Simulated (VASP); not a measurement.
# Ta3Ru (Fm-3m) in VASP: single point with PBEsol

Aim: the single point of Ta3Ru with PBEsol.

Program: VASP 6.6.1. These are calculated values, not measurements. Logs are shortened: lines on timing, memory, paths and dates and some standing lists are left out, and cuts for length are marked.

### Step 1. The structure

The structure is cubic, space group Fm-3m (No. 225). The conventional cell has a = 6.392 Å, b = 6.392 Å, c = 6.392 Å, α = 90.00°, β = 90.00°, γ = 90.00°. Around Ta (site symmetry -43m) lie 4 Ta at 2.77 Å and 4 Ru at 2.77 Å. Around Ta (site symmetry m-3m) lie 8 Ta at 2.77 Å. Ru (site symmetry m-3m) is surrounded by 8 Ta at 2.77 Å.

The cell comes from a database or a generator and needn't be the stable form of this composition.

### Step 2. Single point, PBEsol

The input, INCAR:

```
SYSTEM = Ta3Ru
PREC = Accurate
ENCUT = 520
EDIFF = 1E-6
ISMEAR = 0
SIGMA = 0.1
LREAL = .FALSE.
LASPH = .TRUE.
NELM = 80
ALGO = Fast
ISIF = 2
LWAVE = .FALSE.
LCHARG = .TRUE.
GGA = PS
LELF = .TRUE.
LVHAR = .TRUE.
NBANDS = 32
```

The input, KPOINTS:

```
Automatic mesh
0
G
  12 12 12
  0 0 0
```

The input, POSCAR:

```
Ta3Ru
1.0
    0.0000000000      3.1961400300      3.1961400300
    3.1961400300      0.0000000000      3.1961400300
    3.1961400300      3.1961400300      0.0000000000
Ta Ru
3 1
Direct
    0.2500000000      0.2500000000      0.2500000000
    0.7500000000      0.7500000000      0.7500000000
    0.5000000000      0.5000000000      0.5000000000
    0.0000000000      0.0000000000      0.0000000000
```

Potentials or basis: VASP PAW PBE potentials, release 64 (Ta_pv, Ru_pv).

Launch:

```
> cat potpaw_PBE.64/Ta_pv/POTCAR potpaw_PBE.64/Ru_pv/POTCAR > POTCAR
> mpirun -np 1 vasp_std > vasp.out
```

OUTCAR:

```text
SYSTEM = Ta3Ru
   PREC = Accurate
   ENCUT = 520
   EDIFF = 1E-6
   ISMEAR = 0
   LREAL = .FALSE.
   LASPH = .TRUE.
   NELM = 80
   ISIF = 2
   GGA = PS

 ion  position               nearest neighbor table
   1  0.250  0.250  0.250-   4 2.77   4 2.77   4 2.77   3 2.77   3 2.77   3 2.77   4 2.77   3 2.77
                             2 3.20   2 3.20   2 3.20   2 3.20   2 3.20   2 3.20
   2  0.750  0.750  0.750-   3 2.77   3 2.77   3 2.77   4 2.77   4 2.77   4 2.77   4 2.77   3 2.77
                             1 3.20   1 3.20   1 3.20   1 3.20   1 3.20   1 3.20
   3  0.500  0.500  0.500-   1 2.77   1 2.77   1 2.77   2 2.77   2 2.77   2 2.77   2 2.77   1 2.77
                             4 3.20   4 3.20   4 3.20   4 3.20   4 3.20   4 3.20
   4  0.000  0.000  0.000-   2 2.77   2 2.77   2 2.77   1 2.77   1 2.77   1 2.77   2 2.77   1 2.77
                             3 3.20   3 3.20   3 3.20   3 3.20   3 3.20   3 3.20

  LATTYP: Found a face centered cubic cell.
 ALAT       =     6.3922800600

  Lattice vectors:

 A1 = (   0.0000000000,   3.1961400300,   3.1961400300)
 A2 = (   3.1961400300,   0.0000000000,   3.1961400300)
 A3 = (   3.1961400300,   3.1961400300,   0.0000000000)

Analysis of symmetry for initial positions (statically):
=====================================================================
 Subroutine PRICEL returns:
 Original cell was already a primitive cell.

 Routine SETGRP: Setting up the symmetry group for a
 face centered cubic supercell.

 Subroutine GETGRP returns: Found 48 space group operations
 (whereof 48 operations were pure point group operations)
 out of a pool of 48 trial point group operations.

The static configuration has the point symmetry O_h .

Analysis of symmetry for dynamics (positions and initial velocities):
=====================================================================
 Subroutine PRICEL returns:
 Original cell was already a primitive cell.

 Routine SETGRP: Setting up the symmetry group for a
 face centered cubic supercell.

 Subroutine GETGRP returns: Found 48 space group operations
 (whereof 48 operations were pure point group operations)
 out of a pool of 48 trial point group operations.

The dynamic configuration has the point symmetry O_h .

 Subroutine INISYM returns: Found 48 space group operations
 (whereof 48 operations are pure point group operations),
 and found     1 'primitive' translations

----------------------------------------------------------------------------------------

                                     Primitive cell

  volume of cell :      65.2991

  direct lattice vectors                    reciprocal lattice vectors
     0.000000000  3.196140030  3.196140030    -0.156438703  0.156438703  0.156438703
     3.196140030  0.000000000  3.196140030     0.156438703 -0.156438703  0.156438703
     3.196140030  3.196140030  0.000000000     0.156438703  0.156438703 -0.156438703

  length of vectors
     4.520024578  4.520024578  4.520024578     0.270959781  0.270959781  0.270959781

  position of ions in fractional coordinates (direct lattice)
     0.250000000  0.250000000  0.250000000
     0.750000000  0.750000000  0.750000000
     0.500000000  0.500000000  0.500000000
     0.000000000  0.000000000  0.000000000

  ion indices of the primitive-cell ions
   primitive index   ion index
                 1           1
                 2           2
                 3           3
                 4           4

----------------------------------------------------------------------------------------

 KPOINTS: Automatic mesh

Automatic generation of k-mesh.
 Grid dimensions read from file:
 generate k-points for:   12   12   12

 Generating k-lattice:

  Cartesian coordinates                     Fractional coordinates (reciprocal lattice)
    -0.013036559  0.013036559  0.013036559     0.083333333  0.000000000  0.000000000
     0.013036559 -0.013036559  0.013036559     0.000000000  0.083333333  0.000000000
     0.013036559  0.013036559 -0.013036559     0.000000000  0.000000000  0.083333333

  Length of vectors
     0.022579982  0.022579982  0.022579982

  Shift w.r.t. Gamma in fractional coordinates (k-lattice)
     0.000000000  0.000000000  0.000000000

 Subroutine IBZKPT returns following result:
 ===========================================

 Found     72 irreducible k-points:

 Following reciprocal coordinates:
            Coordinates               Weight
  0.000000  0.000000  0.000000      1.000000
  0.083333  0.000000  0.000000      8.000000
  0.166667  0.000000  0.000000      8.000000
  0.250000  0.000000  0.000000      8.000000
  0.333333  0.000000  0.000000      8.000000
  0.416667  0.000000  0.000000      8.000000
[... 16 lines left out ...]
  0.500000  0.166667  0.000000     24.000000
 -0.416667  0.166667  0.000000     24.000000
 [... further k-points ...]
   k-points           NKPTS =     72   k-points in BZ     NKDIM =     72   number of bands    NBANDS=     32
   number of dos      NEDOS =    301   number of ions     NIONS =      4
   total plane-waves  NPLWV =  46656
   dimension x,y,z NGX =    36 NGY =   36 NGZ =   36
   dimension x,y,z NGXF=    72 NGYF=   72 NGZF=   72
   ions per type =               3   1
   NGX,Y,Z   is equivalent  to a cutoff of  13.24, 13.24, 13.24 a.u.
   NGXF,Y,Z  is equivalent  to a cutoff of  26.48, 26.48, 26.48 a.u.
 SYSTEM =  Ta3Ru
   PREC   = accura    normal or accurate (medium, high low for compatibility)
   ISTART =      0    job   : 0-new  1-cont  2-samecut
   ICHARG =      2    charge: 1-file 2-atom 10-const
   ISPIN  =      1    spin polarized calculation?
   LNONCOLLINEAR =      F non collinear calculations
   LSORBIT =      F    spin-orbit coupling
   LASPH  =      T    aspherical Exc in radial PAW
   ENCUT  =  520.0 eV  38.22 Ry    6.18 a.u.   8.40  8.40  8.40*2*pi/ulx,y,z
   NELM   =     80;   NELMIN=  2; NELMDL= -5     # of ELM steps
   EDIFF  = 0.1E-05   stopping-criterion for ELM
   LREAL  =      F    real-space projection
   EDIFFG = 0.1E-04   stopping-criterion for IOM
   NSW    =      0    number of steps for IOM
   IBRION =     -1    ionic relax: 0-MD 1-quasi-New 2-CG
   NFREE  =      0    steps in history (QN), initial steepest desc. (CG)
   ISIF   =      2    stress and relaxation
   ISYM   =      2    0-nonsym 1-usesym 2-fastsym
   POTIM  = 0.5000    time-step for ionic-motion
   TEBEG  =    0.0;   TEEND  =   0.0 temperature during run
   PSTRESS=    0.0 pullay stress
   NELECT =      47.0000    total number of electrons
   NUPDOWN=      -1.0000    fix difference up-down
   EMIN   =  10.00;   EMAX   =-10.00  energy-range for DOS
   EFERMI =   0.00;   METHOD = LEGACY
   ISMEAR =     0;   SIGMA  =   0.10  broadening in eV -4-tet -1-fermi 0-gaus
   EFERMI_NEDOS =   21; number of points for ismear=-14 and -15
   IALGO  =     68    algorithm
   IMIX   =      4    mixing-type and parameters
     AMIX     =   0.40;   BMIX     =  1.00
     AMIX_MAG =   1.60;   BMIX_MAG =  1.00
  volume/ion in A,a.u.               =      16.32       110.17
  Fermi-wavevector in a.u.,A,eV,Ry     =   1.467140  2.772493 29.286550  2.152501
  Thomas-Fermi vector in A             =   2.582794
   LORBIT       =      0    0 simple, 1 ext, 2 COOP (PROOUT), +10 PAW based schemes
   GGA     = PS    functional components
   LHFCALC =     F    Hartree Fock is set to
   AEXX    =    0.0000 exact exchange contribution
   IVDW    =     0    specifies the selected vdW correction
   LEPSILON=     F    determine dielectric tensor
   LRPA    =     F    only Hartree local field effects (RPA)
 non-spin polarized calculation
 RMM-DIIS sequential band-by-band and
 Gauss-broadening in eV      SIGMA  =   0.10
  energy-cutoff  :      520.00
  volume of cell :       65.30
 maximum number of plane-waves:      1807
 NGX is ok and might be reduce to    36
   NGX = 17   NGY = 17   NGZ = 17

 number of electron      46.9999999 magnetization

 Free energy of the ion-electron system (eV)
  ---------------------------------------------------
  ext. energy  EPLUGINS =         0.00000000
  ---------------------------------------------------
  free energy    TOTEN  =       -48.68902606 eV

  energy without entropy =      -48.68084242  energy(sigma->0) =      -48.68493424

 E-fermi :   7.3432     XC(G=0): -13.2337

 val. band max:        7.3340822134   @ k =   0.5000   0.4167   0.0833
 cond. band min:       7.3435943739   @ k =   0.5000   0.4167   0.0000
 fundamental gap:      0.0095121605
 Fermi energy:         7.3431606378

 k-point     1 :       0.0000    0.0000    0.0000
  band No.  band energies     occupation
      1     -35.4091      2.00000
      2     -35.4091      2.00000
      3     -35.4091      2.00000
      4     -26.7702      2.00000
      5     -26.7702      2.00000
      6     -26.7702      2.00000
[... 24 lines left out ...]
     31      12.9271      0.00000
     32      12.9271      0.00000

 k-point     2 :       0.0833    0.0000    0.0000
  band No.  band energies     occupation
      1     -35.4092      2.00000
      2     -35.4092      2.00000
      3     -35.4091      2.00000
      4     -26.8257      2.00000
      5     -26.7950      2.00000
      6     -26.7950      2.00000
[... 24 lines left out ...]
     31      12.2784      0.00000
     32      12.9162      0.00000

 k-point     3 :       0.1667    0.0000    0.0000
  band No.  band energies     occupation
      1     -35.4096      2.00000
      2     -35.4096      2.00000
      3     -35.4090      2.00000
      4     -26.8696      2.00000
      5     -26.8301      2.00000
      6     -26.8301      2.00000
[... 24 lines left out ...]
     31      11.9348      0.00000
     32      12.7930      0.00000

 k-point     4 :       0.2500    0.0000    0.0000
  band No.  band energies     occupation
      1     -35.4101      2.00000
      2     -35.4101      2.00000
      3     -35.4089      2.00000
      4     -26.8834      2.00000
      5     -26.8623      2.00000
      6     -26.8623      2.00000
[... 654 lines left out ...]
     31      11.9157      0.00000
     32      12.2232      0.00000

 k-point    23 :       0.5000    0.1667    0.0000
  band No.  band energies     occupation
      1     -35.4118      2.00000
      2     -35.4110      2.00000
      3     -35.4086      2.00000
      4     -26.9609      2.00000
      5     -26.9427      2.00000
      6     -26.8359      2.00000
[... 24 lines left out ...]
     31      11.8001      0.00000
     32      11.9750      0.00000

 k-point    24 :      -0.4167    0.1667    0.0000
  band No.  band energies     occupation
      1     -35.4116      2.00000
      2     -35.4107      2.00000
      3     -35.4091      2.00000
      4     -26.9472      2.00000
      5     -26.9402      2.00000
      6     -26.8379      2.00000
[... 24 lines left out ...]
     31      11.5008      0.00000
     32      11.9504      0.00000

 [... further k-points ...]
[... 5 lines left out ...]
  --------------------------------------------------------------------------------------
  -------------------------------------------------------------------------------------
  Total        0.0777003      0.0777003      0.0777003      0.0000000     -0.0000000     -0.0000000
  in kB        1.9064517      1.9064517      1.9064517      0.0000000     -0.0000000     -0.0000000
  external PRESSURE =       1.9064517 kB  Pullay stress =       0.0000000 kB

 VOLUME and BASIS-vectors are now :
 -----------------------------------------------------------------------------
  energy-cutoff  :      520.00
  volume of cell :       65.30
      direct lattice vectors                 reciprocal lattice vectors
     0.000000000  3.196140030  3.196140030    -0.156438703  0.156438703  0.156438703
     3.196140030  0.000000000  3.196140030     0.156438703 -0.156438703  0.156438703
     3.196140030  3.196140030  0.000000000     0.156438703  0.156438703 -0.156438703

 POSITION                                       TOTAL-FORCE (eV/Angst)
 -----------------------------------------------------------------------------------
      1.59807      1.59807      1.59807         0.000000      0.000000      0.000000
      4.79421      4.79421      4.79421        -0.000000     -0.000000     -0.000000
      3.19614      3.19614      3.19614         0.000000     -0.000000      0.000000
      0.00000      0.00000      0.00000         0.000000     -0.000000      0.000000
 -----------------------------------------------------------------------------------
    total drift:                                0.000000      0.000000      0.000000

  FREE ENERGIE OF THE ION-ELECTRON SYSTEM (eV)
  ---------------------------------------------------
  free  energy   TOTEN  =       -48.6890260567 eV

  energy  without entropy=      -48.6808424235  energy(sigma->0) =      -48.68493424
```

It took 2.2 min on 1 thread of Intel Xeon Platinum 8488C (Sapphire Rapids), shared host; peak memory 0.29 GiB.

What came out:

```
Free energy            : -48.6890 eV
Pressure               : 0.2 GPa
Band gap on the k mesh : none (metal or under the smearing width)
```

Levels at points of the mesh, in eV from the Fermi level:
| k point | band 20 | band 21 | band 22 | band 23 | band 24 | band 25 | band 26 | band 27 | band 28 | band 29 |
| --- | --- | --- | --- | --- | --- | --- | --- | --- | --- | --- |
| (0.00, 0.00, 0.00) | -1.86 | -1.86 | -0.17 | -0.17 | -0.17 | 1.01 | 1.01 | 4.66 | 4.66 | 5.14 |
| (0.50, 0.00, 0.00) | -2.32 | -2.32 | -1.93 | -1.50 | -1.50 | 1.73 | 1.73 | 2.72 | 2.72 | 3.22 |
| (0.50, 0.50, 0.00) | -1.54 | -0.22 | -0.22 | 0.41 | 0.81 | 0.81 | 0.88 | 1.62 | 1.62 | 2.86 |

Caveat: the PAW data sets were made with another functional, which shifts forces and pressure a little. The run has no spin-orbit coupling, so splittings on Ta are missing.
